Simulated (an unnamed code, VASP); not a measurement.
**Cr2CdS4: VASP beside the unnamed code**

One calculation is typed for both programs; each brings its own data sets and cutoff. How far apart do they land?

Method: plane waves, with VASP 6.6.1 beside it; single point at PBE, DFT+U, in the unnamed code.

In doubt: warnings of the run leave room for a lower electronic state, so energies may not be the lowest and differences between runs may mislead.

### Step 1. Starting point

Symmetry: Fd-3m, No. 227, cubic system. The conventional cell has a = 10.217 Å, b = 10.217 Å, c = 10.217 Å, α = 90.00°, β = 90.00°, γ = 90.00°. Nearest to Cr lie 6 S at 2.42 Å. Nearest to Cd lie 4 S at 2.47 Å. Nearest to S lie 3 Cr at 2.42 Å and 1 Cd at 2.47 Å. Farther neighbours and most contacts between anions are not listed.

### Step 2. The unnamed code: single point, PBE, DFT+U

The unnamed code runs on its default PAW (the set named soft_2) files.

With cell and atoms fixed, the geometry can't cause a difference; cores, projectors, grids and the points listed under the comparison can.

input.yaml reads:

```yaml
crystal:
  lattice:
    - [0.0, 5.1087, 5.1087]
    - [5.1087, 0.0, 5.1087]
    - [5.1087, 5.1087, 0.0]
  atoms:
    - { symbol: Cr, position: [0.625, 0.625, 0.625], spin: 3.0 }
    - { symbol: Cr, position: [0.125, 0.625, 0.625], spin: 3.0 }
    - { symbol: Cr, position: [0.625, 0.625, 0.125], spin: -3.0 }
    - { symbol: Cr, position: [0.625, 0.125, 0.625], spin: -3.0 }
    - { symbol: Cd, position: [0.0, 0.0, 0.0] }
    - { symbol: Cd, position: [0.25, 0.25, 0.25] }
    - { symbol: S, position: [0.3893, 0.3893, 0.3893] }
    - { symbol: S, position: [0.4179, 0.8607, 0.8607] }
    - { symbol: S, position: [0.3893, 0.3893, 0.8321] }
    - { symbol: S, position: [0.8607, 0.4179, 0.8607] }
    - { symbol: S, position: [0.8321, 0.3893, 0.3893] }
    - { symbol: S, position: [0.8607, 0.8607, 0.8607] }
    - { symbol: S, position: [0.3893, 0.8321, 0.3893] }
    - { symbol: S, position: [0.8607, 0.8607, 0.4179] }
hamiltonian:
  xc: pbe
  pseudopotentials: { kind: paw }
  hubbard: { sites: [{ species: Cr, l: d, u_eff: 3.5 }] }
magnetization:
  spin_polarized: true
kpoints:
  mp_grid: { grid: [6, 6, 6] }
scf:
  occupations: { method: fermi_dirac, width: 0.1 }
  n_extra_bands: 15
output:
  forces: true
  stress: true
  eigenvalues: true
```

Started as:

```console
> dft run input.yaml --threads 4 --pin off --max-ram 9216MiB --backend cpu --events-out ev --progress --plain --runs-dir out
```

Numbers of over 12 decimals in the logs are rounded to 6 here.

Log:

```text
Cr: projections on atomic orbitals take those of the free atom [Ne] 3s2 3p6 3d5 4s1, of charge +0.00 (hamiltonian.pseudopotentials.projection_atoms); the dataset's partial waves leave at most 7.0e-7 of an orbital's norm unspanned inside its sphere
Cd: projections on atomic orbitals take those of the free atom [Ar 3d10] 4s2 4p6 4d10 5s2, of charge +0.00 (hamiltonian.pseudopotentials.projection_atoms); the dataset's partial waves leave at most 1.3e-5 of an orbital's norm unspanned inside its sphere
S: projections on atomic orbitals take those of the free atom [Ne] 3s2 3p4, of charge +0.00 (hamiltonian.pseudopotentials.projection_atoms); the dataset's partial waves leave at most 1.6e-7 of an orbital's norm unspanned inside its sphere
scf.n_extra_bands = 15 over 72 filled bands (N_el = 144.0): the run solves 87 bands
Engine: dft, x86_64-unknown-linux-gnu
Pseudopotentials: kind: paw
Pseudopotential: Cr, paw, valence charge 14, recommended cutoff 420 eV (normal), Cr.paw
Pseudopotential: Cd, paw, valence charge 20, recommended cutoff 420 eV (normal), Cd.paw
Pseudopotential: S, paw, valence charge 6, recommended cutoff 420 eV (normal), S.paw
Functional definition: PBE
  parameter kappa = 0.804
  parameter beta = 0.066725
  exchange = pbe_x(kappa = kappa, mu = beta*pi^2/3)
  correlation = pbe_c(beta = beta)
Crystal: 14 atoms, lattice volume = 266.662 Å³
Basis set: ecut = 420 eV, 5161 PW (Γ), exchange–correlation on 100×100×100 points (8 copies of the dense FFT grid, shifted against one another)
Bands: 87, of which v1, the nominal top of the filled ones, is band 72 counted from 1 (71 counted from 0)
Symmetry: 8 space group operations
Space group: Imma (ITA 74), of the structure as read, at distance tolerance 6.4e-5 Å
Magnetic group: BNS 141.555 (UNI 1215), of the structure as read, at distance tolerance 6.4e-5 Å
k-points: 46 of 216
Non-local potential: Cr, projectors of the file, l = 0: 3, l = 1: 2, l = 2: 3, l = 3: 1
Non-local potential: Cd, projectors of the file, l = 0: 3, l = 1: 2, l = 2: 2, l = 3: 1
Non-local potential: S, projectors of the file, l = 0: 2, l = 1: 2, l = 2: 2
PAW form: soft (Blöchl's): semilocal exchange-correlation on the pseudo side does not see the compensation charge
PAW one-centre angular grid: Cr, 590 points (default); XC on 64 Gauss nodes
PAW one-centre angular grid: Cd, 590 points (default); XC on 64 Gauss nodes
PAW one-centre angular grid: S, 110 points (default); XC on 64 Gauss nodes
Initial density: superposition of atomic densities (chi_scale 0.1, normalization cell, long waves kept (reshape's long-wave potential 0.03 eV rms))
Starting moments: Σ|m| = 12 μB on 4 of 14 sites
Starting magnetic order: altermagnet, d-wave, planar spin-momentum locking; spin-degenerate planes through Γ normal to [1 -1 1], [1 1 -1] of the run's lattice
Initial wavefunctions: pseudopotential atomic-orbital guess
Functional: x = pbe(κ = 0.804, μ = 0.219515), c = pbe(β = 0.066725)
SCF iter   1: F=—  HF=-37235.307165 eV  |F-HF|=—  |Δ(HF+E_count)|=         —  Δρ=3.47e-2 (↑3.47e-2 ↓3.47e-2)  dr2=8.27e0  dr2_m=9.39e-1  M=0.000 μB ∫|m|=14.135 μB  β_m=1.00  ethr=3.10e-3  ⟨swp⟩=5.9  Hψ=28765  notcnv=0
preconditioner: auto → Resta (q_TF=auto, 2.462 Å⁻¹)  ε∞=7.4  [insulator: Δε(μ)=0.675 eV  Ē_g=8.833 eV  σ=0.100 eV  W_gap=0.93  n_scr=64 (ndim 8)  ℏωp=22.3 eV  f_vac=0.001  D(μ)=0.14/eV (n_scr^D=0)  ε∞_Penn≈7.4]
spin=Collinear: Resta preconditioning applied to the charge; magnetization (m = ρ↑ − ρ↓) channel mixes plain (no charge-response kernel on spin).
SCF iter   2: F=—  HF=-37236.939094 eV  |F-HF|=—  |Δ(HF+E_count)|=    1.63e0  Δρ=1.55e-2 (↑1.55e-2 ↓1.55e-2)  dr2=1.81e0  dr2_m=1.08e-1  M=-0.000 μB ∫|m|=15.063 μB  β_m=1.00  ethr=3.10e-3  ⟨swp⟩=2.6  Hψ=16924  notcnv=0  defer=246
SCF iter   3: F=—  HF=-37237.252000 eV  |F-HF|=—  |Δ(HF+E_count)|=   3.13e-1  Δρ=8.19e-3 (↑8.19e-3 ↓8.19e-3)  dr2=6.15e-1  dr2_m=4.04e-3  M=0.000 μB ∫|m|=15.183 μB  β_m=1.00  ethr=1.26e-3  ⟨swp⟩=2.2  Hψ=10446  notcnv=0  defer=236
SCF iter   4: F=—  HF=-37237.537673 eV  |F-HF|=—  |Δ(HF+E_count)|=   2.86e-1  Δρ=2.50e-3 (↑2.50e-3 ↓2.50e-3)  dr2=5.71e-2  dr2_m=6.60e-4  M=-0.000 μB ∫|m|=15.122 μB  β_m=0.30  ethr=4.27e-4  ⟨swp⟩=2.3  Hψ=12732  notcnv=0  defer=236
SCF iter   5: F=—  HF=-37237.768644 eV  |F-HF|=—  |Δ(HF+E_count)|=   2.31e-1  Δρ=1.36e-3 (↑1.36e-3 ↓1.36e-3)  dr2=9.51e-3  dr2_m=2.40e-3  M=0.000 μB ∫|m|=15.010 μB  β_m=0.30  ethr=3.97e-5  ⟨swp⟩=2.3  Hψ=14888  notcnv=0  defer=226
SCF iter   6: F=—  HF=-37237.900002 eV  |F-HF|=—  |Δ(HF+E_count)|=   1.31e-1  Δρ=1.48e-3 (↑1.48e-3 ↓1.48e-3)  dr2=6.11e-3  dr2_m=4.07e-3  M=0.000 μB ∫|m|=14.911 μB  β_m=0.30  ethr=6.60e-6  ⟨swp⟩=2.1  Hψ=11272  notcnv=0  defer=206
SCF iter   7: F=—  HF=-37237.977215 eV  |F-HF|=—  |Δ(HF+E_count)|=   7.72e-2  Δρ=1.30e-3 (↑1.30e-3 ↓1.30e-3)  dr2=6.41e-3  dr2_m=2.67e-3  M=-0.000 μB ∫|m|=14.854 μB  β_m=0.30  ethr=4.24e-6  ⟨swp⟩=2.1  Hψ=15188  notcnv=0  defer=206
SCF iter   8: F=—  HF=-37238.017680 eV  |F-HF|=—  |Δ(HF+E_count)|=   4.05e-2  Δρ=1.76e-3 (↑1.76e-3 ↓1.76e-3)  dr2=5.52e-3  dr2_m=6.55e-3  M=-0.000 μB ∫|m|=14.743 μB  β_m=0.30  ethr=4.24e-6  ⟨swp⟩=2.2  Hψ=13830  notcnv=0  defer=198
[...]
SCF iter  15: F=—  HF=-37238.081687 eV  |F-HF|=—  |Δ(HF+E_count)|=   1.85e-3  Δρ=8.11e-4 (↑8.11e-4 ↓8.11e-4)  dr2=9.07e-5  dr2_m=1.59e-3  M=0.000 μB ∫|m|=14.439 μB  β_m=0.30  ethr=1.04e-8  ⟨swp⟩=2.7  Hψ=14930  notcnv=0  defer=178
Mixer restart at iter 15: flushing history
spin-set hold released at iteration 15 (site moments' squared step at or under half its running peak, from the soft ceiling on): the magnetisation degrees of freedom join the quasi-Newton model from the next iteration; the mixer history was flushed
SCF iter  16: F=—  HF=-37238.083071 eV  |F-HF|=—  |Δ(HF+E_count)|=   1.38e-3  Δρ=7.17e-4 (↑7.17e-4 ↓7.17e-4)  dr2=9.40e-5  dr2_m=1.24e-3  M=0.000 μB ∫|m|=14.415 μB  β_m=0.35  ethr=1.04e-8  ⟨swp⟩=2.4  Hψ=14692  notcnv=0  defer=178
SCF iter  17: F=—  HF=-37238.085921 eV  |F-HF|=—  |Δ(HF+E_count)|=   2.85e-3  Δρ=3.36e-4 (↑3.36e-4 ↓3.36e-4)  dr2=4.19e-6  dr2_m=2.74e-4  M=0.000 μB ∫|m|=14.334 μB  β_m=0.62  ethr=1.04e-8  ⟨swp⟩=3.0  Hψ=18854  notcnv=0  defer=172
SCF iter  18: F=—  HF=-37238.086611 eV  |F-HF|=—  |Δ(HF+E_count)|=   6.90e-4  Δρ=9.50e-5 (↑9.50e-5 ↓9.50e-5)  dr2=3.14e-5  dr2_m=1.54e-5  M=-0.000 μB ∫|m|=14.269 μB  β_m=0.62  ethr=2.91e-9  ⟨swp⟩=3.0  Hψ=19494  notcnv=0  defer=152
SCF iter  19: F=—  HF=-37238.086615 eV  |F-HF|=—  |Δ(HF+E_count)|=   4.24e-6  Δρ=3.33e-5 (↑3.33e-5 ↓3.33e-5)  dr2=1.35e-5  dr2_m=3.43e-7  M=0.000 μB ∫|m|=14.263 μB  β_m=0.66  ethr=2.91e-9  ⟨swp⟩=2.5  Hψ=14712  notcnv=0  defer=152
SCF iter  20: F=—  HF=-37238.086616 eV  |F-HF|=—  |Δ(HF+E_count)|=   6.03e-7  Δρ=1.39e-5 (↑1.39e-5 ↓1.39e-5)  dr2=2.16e-6  dr2_m=9.06e-8  M=-0.000 μB ∫|m|=14.264 μB  β_m=0.69  ethr=2.91e-9  ⟨swp⟩=2.0  Hψ=10545  notcnv=0  defer=152
SCF iter  21: F=-37238.086616 eV  HF=-37238.086616 eV  |F-HF|=6.76e-9  |Δ(HF+E_count)|=   1.12e-7  Δρ=1.34e-6 (↑1.34e-6 ↓1.34e-6)  dr2=1.86e-8  dr2_m=2.21e-9  M=0.000 μB ∫|m|=14.264 μB  ethr=6.94e-11  ⟨swp⟩=9.5  Hψ=31976  notcnv=0
SCF 1 converged in 21 iterations: F = -37238.086616 eV  dr2 = 1.86e-8
  greatest PAW one-centre occupation: 1.000 electrons in one spin orbital (limit 2), on the Cd atom at site 5 (counted from 0), in its partial waves of l = 0
WARN: an SCF from ferromagnetic starting moments (-3.09, -3.09, -3.09, -3.09, 0.00, 0.00, 0.00, 0.00, 0.00, 0.00, 0.00, 0.00, 0.00, 0.00 Bohr magnetons, atom by atom) was not made, by what the run has read of turns of its moments that order reads lower: the deck asks for what bars it, or types moments that do (magnetization.spin_polarized, in the input reference, names some of the keys), or the run goes by scf.lower_state_search: light, the default, which as a rule tries one only behind a close that has lost an order of both signs, or on which an open d or half-filled 4f shell of a PAW file has lost a moment that was set nearer to Hund's than to what is left; [rest of the remark cut]
SCF converged after 21 iterations
Magnetization: 0.0000 μB (72.0000 up, 72.0000 down)
Absolute magnetization: 14.2672 μB (∫|ρ↑−ρ↓|, with the PAW one-centre terms)
Spin contamination: 6.4636 ħ² per cell (⟨S²⟩ above its minimum at these occupations)
Per-site moments (μB) at R_I (Å): [(2.874185, 0.997049), (2.874185, 0.997049), (-2.874185, 0.997049), (-2.874185, 0.997049), (-1.0640304933583157e-10, 1.016895), (-1.0640277914634376e-10, 1.016895), (0.042950, 0.997049), (0.042950, 0.997049), (-0.042950, 0.997049), (-0.042950, 0.997049), (0.042950, 0.997049), (0.042950, 0.997049), (-0.042950, 0.997049), (-0.042950, 0.997049)]
Free energy (F): -37238.086616 eV
Harris-Foulkes:  -37238.086616 eV  (|F-HF|=6.76e-9)
Internal energy: -37238.085566 eV  (E = F + TS)
E sigma→0 (E₀):  -37238.086091 eV
Entropy (-TS):   -0.001050 eV (-0.075 meV/atom)
Fermi energy:    9.087524 eV
--- Per-component energies (eV) ---
  E_band       = -2037.524995
  E_kinetic    = 3235.504753
  E_local      = -16183.320661  (includes V_loc(G=0)·N_el)
  E_nonlocal   = 619.243413
  E_hartree    = 7122.944051
  E_xc         = -1689.090539
  E_vxc        = -1855.151365  (∫ρ·V_xc dr)
  E_hubbard    = 7.585216  (on-site DFT+U / exact-exchange correction)
  E_vhub       = -17.421033  (the Hubbard potential's part of the band-sum identity)
  E_paw        = -17755.447952  (= ΣΔE_a)
  E_vpaw       = -2082.260430  (= ΣTr[D̂ρ^β])
  E_aug_tail   = 0.001598  (compensation charges beyond the density's cutoff)
  E_ewald      = -12595.505444
  E_smearing   = -0.001050  (= −TS)
  E_closure    = 0.000000  (closes the sum)
  Σ components = -37238.086616   (vs F -37238.086616, Δ=0.00e0)
--- Forces (eV/Å), atoms counted from 1 ---
  atom   1  Cr     0.00000000    -0.00000000    -0.00000000
  atom   2  Cr     0.00000000    -0.00000000     0.00000000
  atom   3  Cr    -0.00000000     0.00000000     0.00000000
  atom   4  Cr    -0.00000000     0.00000000     0.00000000
  atom   5  Cd    -0.00000004     0.00000000    -0.00000000
  atom   6  Cd     0.00000004    -0.00000000     0.00000000
  atom   7  S     -0.00420663     0.03015880     0.03015880
  atom   8  S      0.00420663     0.03015880     0.03015880
  atom   9  S      0.00420665    -0.03015879     0.03015879
  atom  10  S     -0.00420665    -0.03015879     0.03015879
  atom  11  S     -0.00420663    -0.03015880    -0.03015880
  atom  12  S      0.00420663    -0.03015880    -0.03015880
  atom  13  S      0.00420665     0.03015879    -0.03015879
  atom  14  S     -0.00420665     0.03015879    -0.03015879
  max |Σ_I F_I| component: 1.39e-17 eV/Å
--- Stress (GPa, compression-positive) ---
        4.887557       0.000000      -0.000000
        0.000000       4.644515      -0.000000
       -0.000000      -0.000000       4.644515
  P = ⅓ Tr σ = 4.7255 GPa (47.255 kbar)
--- Band table (eV; the first three rows and the last of 92) ---
  k-point 0 ↑: bands = [... 68 lower, 7.3557, 8.4734, 8.4775, 8.4831, 10.5933, 10.6098, 10.6654, 10.8957, ... 11 higher]
  k-point 1 ↑: bands = [... 68 lower, 7.4105, 8.0430, 8.4142, 8.4264, 10.4598, 10.5662, 10.6346, 10.7978, ... 11 higher]
  k-point 2 ↑: bands = [... 68 lower, 7.4193, 7.6044, 8.2205, 8.2580, 10.2016, 10.4691, 10.5161, 10.7365, ... 11 higher]
  k-point 45 ↓: bands = [... 68 lower, 7.4772, 7.4914, 7.8304, 7.8436, 10.0129, 10.1696, 10.4744, 10.4859, ... 11 higher]
Occupation matrices written to <dir>
```

The job ended after 63 s (4 threads of Intel Xeon at 2.60GHz (Ice Lake), shared host; peak memory 2.5 GiB).

The run ends at a pressure of 4.73 GPa, with forces up to 0.043 eV/Å.

(Continued in part 2 of 2.)

[Lines on the potential files, build, host, timing and source positions are cut from VASP's logs without a mark.]

[Logs are printed without paths, hosts, clocks, repeated set-up lines and the standing remarks that a program may print on its own settings, such as how far it seeks lower states.]

[Hosts, paths, dates, database ids (printed as entryN), source tags and the programs' standing remarks are cut or masked in the printed files.]
